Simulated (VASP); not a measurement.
# Li7Bi4O10 (a cell with a defect) in VASP: notebook

The runs below take Li7Bi4O10 (a cell with a defect) through single point, with LDA.

Everything below comes from runs of VASP 6.6.1. Logs are shortened: lines on timing, memory, paths and dates and some standing lists are left out, and cuts for length are marked.

### 1 The cell of the first run

The cell holds a defect, 21 atoms: a = 5.541 Å, b = 7.691 Å, c = 7.981 Å, α = 89.29°, β = 70.48°, γ = 71.86°.

### 2 Single point, LDA

File INCAR:

```
PREC = Accurate
ENCUT = 520
EDIFF = 1E-7
ISMEAR = -1
SIGMA = 0.05
LREAL = Auto
LASPH = True
NELM = 80
ALGO = Normal
ISIF = 2
LWAVE = False
LCHARG = False
NBANDS = 86
NELECT = 142.0
```

File KPOINTS:

```
Automatic mesh
0
Gamma
  2 1 1
```

File POSCAR:

```
Li7Bi4O10
1.0
    5.5408080000      0.0000000000      0.0000000000
    2.3950820000      7.3086210000      0.0000000000
    2.6663980000     -0.7694030000      7.4825980000
Li Bi O
7 4 10
Direct
    0.2414303929      0.2418289706      0.6146795538
    0.1254486183     -0.0170682841      0.3487826020
    0.0881590198      0.6777593447      0.6624437127
   -0.0869740714      0.5358510386      1.0226528273
    1.0594365191      0.2900450607      0.2364553060
    0.8325392710      1.0318811187      0.6667871239
    0.6516542768      0.8436073523      0.4723225810
    0.3355834399      0.8993611287      0.8830088159
    0.3797979634      0.5870417804      0.2878412017
    0.6336388635      0.4111699199      0.7300271911
    0.6658173666      0.0927735169      0.1010477912
    0.9221456651      0.4760959027      0.8198622992
    0.4165300036      0.3443072691      0.3883677835
    0.4682375589      0.0771164336      0.7229173611
    0.0213348165      0.7773814542      0.4359047486
    0.9598281941      0.8893444125      0.8603829846
    0.0091035239      0.0854864800      0.1394435462
    0.9422209355      0.2085384071      0.5424051914
    0.4945407463      0.9453375377      0.2664582542
    0.4999058490      0.6935373748      0.6324407646
    0.1584231192      0.5092176562      0.1503488494
```

Potentials or basis: VASP PAW LDA potentials, release 64 (Li_sv, Bi_d, O).

Launch:

```sh
cat potpaw_LDA.64/Li_sv/POTCAR potpaw_LDA.64/Bi_d/POTCAR potpaw_LDA.64/O/POTCAR > POTCAR
mpirun -np 1 vasp_std > vasp.out
```

OUTCAR:

```text
PREC = Accurate
   ENCUT = 520
   EDIFF = 1E-7
   ISMEAR = -1
   LREAL = Auto
   LASPH = True
   NELM = 80
   ISIF = 2
   NELECT = 142.0

 ion  position               nearest neighbor table
   1  0.241  0.242  0.615-  14 1.91  18 2.01  13 2.02  12 2.28  10 3.02  10 3.22
   2  0.125  0.983  0.349-  19 1.85  15 1.89  17 2.05  18 2.09   6 2.47   5 2.48   9 2.90
   3  0.088  0.678  0.662-  15 2.06  16 2.06  12 2.21  20 2.25   9 2.86
   4  0.913  0.536  0.023-  12 1.67  21 1.92   9 2.91
   5  0.059  0.290  0.236-  17 1.90  21 1.98   2 2.48  11 3.03
   6  0.833  0.032  0.667-  18 1.81  14 1.83  16 2.07   2 2.47  10 2.76   8 3.18
   7  0.652  0.844  0.472-  15 1.87  20 1.88  19 2.14   8 3.12
   8  0.336  0.899  0.883-  14 2.00  16 2.17  20 2.30  17 2.34   7 3.12   6 3.18  11 3.37  11 3.53
                            10 3.64
   9  0.380  0.587  0.288-  13 2.00  15 2.04  21 2.11   3 2.86   2 2.90   4 2.91  11 3.74
  10  0.634  0.411  0.730-  18 2.07  12 2.14  20 2.28   6 2.76   1 3.02   1 3.22   8 3.64  11 3.83

  11  0.666  0.093  0.101-  19 1.93  17 2.01  16 2.28  13 2.69   5 3.03   8 3.37   8 3.53   9 3.74
                            10 3.83
  12  0.922  0.476  0.820-   4 1.67  10 2.14   3 2.21   1 2.28
  13  0.417  0.344  0.388-   9 2.00   1 2.02  11 2.69
  14  0.468  0.077  0.723-   6 1.83   1 1.91   8 2.00
  15  0.021  0.777  0.436-   7 1.87   2 1.89   9 2.04   3 2.06
  16  0.960  0.889  0.860-   3 2.06   6 2.07   8 2.17  11 2.28
  17  0.009  0.085  0.139-   5 1.90  11 2.01   2 2.05   8 2.34
  18  0.942  0.209  0.542-   6 1.81   1 2.01  10 2.07   2 2.09
  19  0.495  0.945  0.266-   2 1.85  11 1.93   7 2.14
  20  0.500  0.694  0.632-   7 1.88   3 2.25  10 2.28   8 2.30
  21  0.158  0.509  0.150-   4 1.92   5 1.98   9 2.11

  LATTYP: Found a triclinic cell.
 ALAT       =     5.5408080000
 B/A-ratio  =     1.4403422531
 C/A-ratio  =     1.3880749993
 COS(alpha) =     0.0124302791
 COS(beta)  =     0.3114112899
 COS(gamma) =     0.3341074598

  Lattice vectors:

 A1 = (  -5.5408080000,   0.0000000000,   0.0000000000)
 A2 = (  -2.6663980000,   0.7694030000,  -7.4825980000)
 A3 = (  -2.3950820000,  -7.3086210000,   0.0000000000)

Analysis of symmetry for initial positions (statically):
=====================================================================
 Subroutine PRICEL returns:
 Original cell was already a primitive cell.

 Routine SETGRP: Setting up the symmetry group for a
 triclinic supercell.

 Subroutine GETGRP returns: Found  1 space group operations
 (whereof  1 operations were pure point group operations)
 out of a pool of  2 trial point group operations.

The static configuration has the point symmetry C_1 .

Analysis of symmetry for dynamics (positions and initial velocities):
=====================================================================
 Subroutine PRICEL returns:
 Original cell was already a primitive cell.

 Routine SETGRP: Setting up the symmetry group for a
 triclinic supercell.

 Subroutine GETGRP returns: Found  1 space group operations
 (whereof  1 operations were pure point group operations)
 out of a pool of  2 trial point group operations.

The dynamic configuration has the point symmetry C_1 .

 Subroutine INISYM returns: Found  1 space group operations
 (whereof  1 operations are pure point group operations),
 and found     1 'primitive' translations

----------------------------------------------------------------------------------------

                                     Primitive cell

  volume of cell :     303.0128

  direct lattice vectors                    reciprocal lattice vectors
     5.540808000  0.000000000  0.000000000     0.180479093 -0.059144157 -0.070394639
     2.395082000  7.308621000  0.000000000     0.000000000  0.136824717  0.014069090
     2.666398000 -0.769403000  7.482598000     0.000000000  0.000000000  0.133643422

  length of vectors
     5.540808000  7.691057061  7.980659879     0.202549103  0.137546147  0.133643422

  position of ions in fractional coordinates (direct lattice)
     0.241430393  0.241828971  0.614679554
     0.125448618  0.982931716  0.348782602
     0.088159020  0.677759345  0.662443713
     0.913025929  0.535851039  0.022652827
     0.059436519  0.290045061  0.236455306
     0.832539271  0.031881119  0.666787124
[... 13 lines left out ...]
     0.499905849  0.693537375  0.632440765
     0.158423119  0.509217656  0.150348849

  ion indices of the primitive-cell ions
   primitive index   ion index
                 1           1
                 2           2
                 3           3
                 4           4
                 5           5
                 6           6
[... 13 lines left out ...]
                20          20
                21          21

----------------------------------------------------------------------------------------

 KPOINTS: Automatic mesh

Automatic generation of k-mesh.
 Grid dimensions read from file:
 generate k-points for:    2    1    1

 Generating k-lattice:

  Cartesian coordinates                     Fractional coordinates (reciprocal lattice)
     0.090239546 -0.029572078 -0.035197319     0.500000000  0.000000000  0.000000000
     0.000000000  0.136824717  0.014069090     0.000000000  1.000000000  0.000000000
     0.000000000  0.000000000  0.133643422     0.000000000  0.000000000  1.000000000

  Length of vectors
     0.101274552  0.137546147  0.133643422

  Shift w.r.t. Gamma in fractional coordinates (k-lattice)
     0.000000000  0.000000000  0.000000000

 Subroutine IBZKPT returns following result:
 ===========================================

 Found      2 irreducible k-points:

 Following reciprocal coordinates:
            Coordinates               Weight
  0.000000  0.000000  0.000000      1.000000
  0.500000  0.000000  0.000000      1.000000
   k-points           NKPTS =      2   k-points in BZ     NKDIM =      2   number of bands    NBANDS=     86
   number of dos      NEDOS =    301   number of ions     NIONS =     21
   total plane-waves  NPLWV = 151200
   dimension x,y,z NGX =    42 NGY =   60 NGZ =   60
   dimension x,y,z NGXF=    84 NGYF=  120 NGZF=  120
   ions per type =               7   4  10
   NGX,Y,Z   is equivalent  to a cutoff of  12.60, 12.97, 12.50 a.u.
   NGXF,Y,Z  is equivalent  to a cutoff of  25.20, 25.94, 25.00 a.u.
 SYSTEM =  unknown system
   PREC   = accura    normal or accurate (medium, high low for compatibility)
   ISTART =      0    job   : 0-new  1-cont  2-samecut
   ICHARG =      2    charge: 1-file 2-atom 10-const
   ISPIN  =      1    spin polarized calculation?
   LNONCOLLINEAR =      F non collinear calculations
   LSORBIT =      F    spin-orbit coupling
   LASPH  =      T    aspherical Exc in radial PAW
   ENCUT  =  520.0 eV  38.22 Ry    6.18 a.u.  10.30 14.30 14.84*2*pi/ulx,y,z
   NELM   =     80;   NELMIN=  2; NELMDL= -5     # of ELM steps
   EDIFF  = 0.1E-06   stopping-criterion for ELM
   LREAL  =      T    real-space projection
   EDIFFG = 0.1E-05   stopping-criterion for IOM
   NSW    =      0    number of steps for IOM
   IBRION =     -1    ionic relax: 0-MD 1-quasi-New 2-CG
   NFREE  =      0    steps in history (QN), initial steepest desc. (CG)
   ISIF   =      2    stress and relaxation
   ISYM   =      2    0-nonsym 1-usesym 2-fastsym
   POTIM  = 0.5000    time-step for ionic-motion
   TEBEG  =    0.0;   TEEND  =   0.0 temperature during run
   PSTRESS=    0.0 pullay stress
   NELECT =     142.0000    total number of electrons
   NUPDOWN=      -1.0000    fix difference up-down
   EMIN   =  10.00;   EMAX   =-10.00  energy-range for DOS
   EFERMI =   0.00;   METHOD = LEGACY
   ISMEAR =    -1;   SIGMA  =   0.05  broadening in eV -4-tet -1-fermi 0-gaus
   EFERMI_NEDOS =   21; number of points for ismear=-14 and -15
   IALGO  =     38    algorithm
   IMIX   =      4    mixing-type and parameters
     AMIX     =   0.40;   BMIX     =  1.00
     AMIX_MAG =   1.60;   BMIX_MAG =  1.00
  volume/ion in A,a.u.               =      14.43        97.37
  Fermi-wavevector in a.u.,A,eV,Ry     =   1.271600  2.402976 22.000177  1.616967
  Thomas-Fermi vector in A             =   2.404525
   LORBIT       =      0    0 simple, 1 ext, 2 COOP (PROOUT), +10 PAW based schemes
   GGA     = CA    functional components
   LHFCALC =     F    Hartree Fock is set to
   AEXX    =    0.0000 exact exchange contribution
   IVDW    =     0    specifies the selected vdW correction
   LEPSILON=     F    determine dielectric tensor
   LRPA    =     F    only Hartree local field effects (RPA)
 non-spin polarized calculation
  energy-cutoff  :      520.00
  volume of cell :      303.01
 maximum number of plane-waves:      8159
 NGX is ok and might be reduce to    42
   NGX = 21   NGY = 29   NGZ = 29

 number of electron     141.9999991 magnetization

 Free energy of the ion-electron system (eV)
  ---------------------------------------------------
  ext. energy  EPLUGINS =         0.00000000
  ---------------------------------------------------
  free energy    TOTEN  =      -116.36520858 eV

  energy without entropy =     -116.36520858  energy(sigma->0) =     -116.36520858

 E-fermi :   3.9124     XC(G=0):  -9.8349

 val. band max:        2.5786933912   @ k =   0.5000   0.0000   0.0000
 cond. band min:       5.0938987220   @ k =   0.5000   0.0000   0.0000
 fundamental gap:      2.5152053308
 Fermi energy:         3.9124356436

 k-point     1 :       0.0000    0.0000    0.0000
  band No.  band energies     occupation
      1     -40.5514      2.00000
      2     -40.4094      2.00000
      3     -40.0546      2.00000
      4     -39.7808      2.00000
      5     -39.6640      2.00000
      6     -39.4739      2.00000
[... 75 lines left out ...]
     82       8.6640      0.00000
     83       8.8197      0.00000

 k-point     2 :       0.5000    0.0000    0.0000
  band No.  band energies     occupation
      1     -40.5514      2.00000
      2     -40.4094      2.00000
      3     -40.0546      2.00000
      4     -39.7807      2.00000
      5     -39.6640      2.00000
      6     -39.4741      2.00000
[... 75 lines left out ...]
     82       8.7176      0.00000
     83       9.5591      0.00000
 [bands above 83 left out]

------------------------ aborting loop because EDIFF is reached ----------------------------------------

  FORCE on cell =-STRESS in cart. coord.  units (eV):
  Direction    XX          YY          ZZ          XY          YZ          ZX
  --------------------------------------------------------------------------------------
  -------------------------------------------------------------------------------------
  Total        1.6524980      6.3575360      3.1002498     -1.7012095     -3.2117762     -4.4790424
  in kB        8.7375679     33.6154132     16.3925425     -8.9951293    -16.9822370    -23.6828953
  external PRESSURE =      19.5818412 kB  Pullay stress =       0.0000000 kB

 VOLUME and BASIS-vectors are now :
 -----------------------------------------------------------------------------
  energy-cutoff  :      520.00
  volume of cell :      303.01
      direct lattice vectors                 reciprocal lattice vectors
     5.540808000  0.000000000  0.000000000     0.180479093 -0.059144157 -0.070394639
     2.395082000  7.308621000  0.000000000     0.000000000  0.136824717  0.014069090
     2.666398000 -0.769403000  7.482598000     0.000000000  0.000000000  0.133643422

 POSITION                                       TOTAL-FORCE (eV/Angst)
 -----------------------------------------------------------------------------------
      3.55590      1.29450      4.59940        -0.177491      0.321108     -0.523783
      3.97928      6.91552      2.60980        -0.196346      0.441447      0.052091
      3.87810      4.44380      4.95680        -0.121261      0.175540      0.581891
      6.40271      3.89890      0.16950         1.327316      0.510421      0.701181
      1.65449      1.93790      1.76930         0.298273      0.341969      0.612416
      6.46722     -0.28002      4.98930         0.085205     -0.874649     -0.041863
[... 13 lines left out ...]
      6.11730      4.58220      4.73230        -0.352477     -0.825796      0.508068
      2.49830      3.60600      1.12500        -0.273367     -0.469550     -0.572497
 -----------------------------------------------------------------------------------
    total drift:                               -0.014211      0.014044     -0.004911

  FREE ENERGIE OF THE ION-ELECTRON SYSTEM (eV)
  ---------------------------------------------------
  free  energy   TOTEN  =      -116.3652085752 eV

  energy  without entropy=     -116.3652085751  energy(sigma->0) =     -116.36520858
```

It took 2.6 min on 1 thread of Intel Xeon 8259CL, shared host; peak memory 0.3 GiB.

Results:

| Property | Result |
| --- | --- |
| Free energy | -116.3652 eV |
| Largest force | 2.734 eV/Å |

Forces on the atoms (eV/Å):
```
Li  -0.177  0.321 -0.524
Li  -0.196  0.441  0.052
Li  -0.121  0.176  0.582
Li   1.327  0.510  0.701
Li   0.298  0.342  0.612
Li   0.085 -0.875 -0.042
Li  -0.057 -0.023 -0.371
Bi  -0.401 -1.943  0.376
Bi  -0.868  0.210 -1.684
Bi   0.424  1.073 -0.050
Bi  -0.651  2.328 -1.278
O   -1.145 -0.223 -1.501
O    0.095 -1.049  0.713
O   -0.186  0.793 -0.874
O    0.512  0.593  1.533
O    0.200  0.458 -0.326
O    1.559  0.098  0.603
O    0.323  0.030 -0.219
O   -0.398 -1.969  1.761
O   -0.352 -0.826  0.508
O   -0.273 -0.470 -0.572
```

Levels at points of the mesh, in eV from the Fermi level:
```tsv
k point	band 68	band 69	band 70	band 71	band 72	band 73	band 74	band 75
(0.00, 0.00, 0.00)	-1.79	-1.70	-1.56	-1.47	1.42	2.18	2.53	2.84
(0.50, 0.00, 0.00)	-1.84	-1.70	-1.60	-1.33	1.18	1.70	1.83	2.30
```

Caveat: the k points lie up to 0.86 Å⁻¹ apart, too coarse for converged energies, forces and pressures; the cell carries a net charge on a neutralising background, which shifts energy and pressure; the cell is charged against a uniform background, so pressure and absolute levels hang on convention; the cutoff is under 1.25 times the usual one of these potentials, so pressure, stress and relaxed cells hold a basis-set (Pulay) error; spin-orbit coupling is left out, which moves the levels of the heavy elements.

(Part 1 of 2 ends here.)
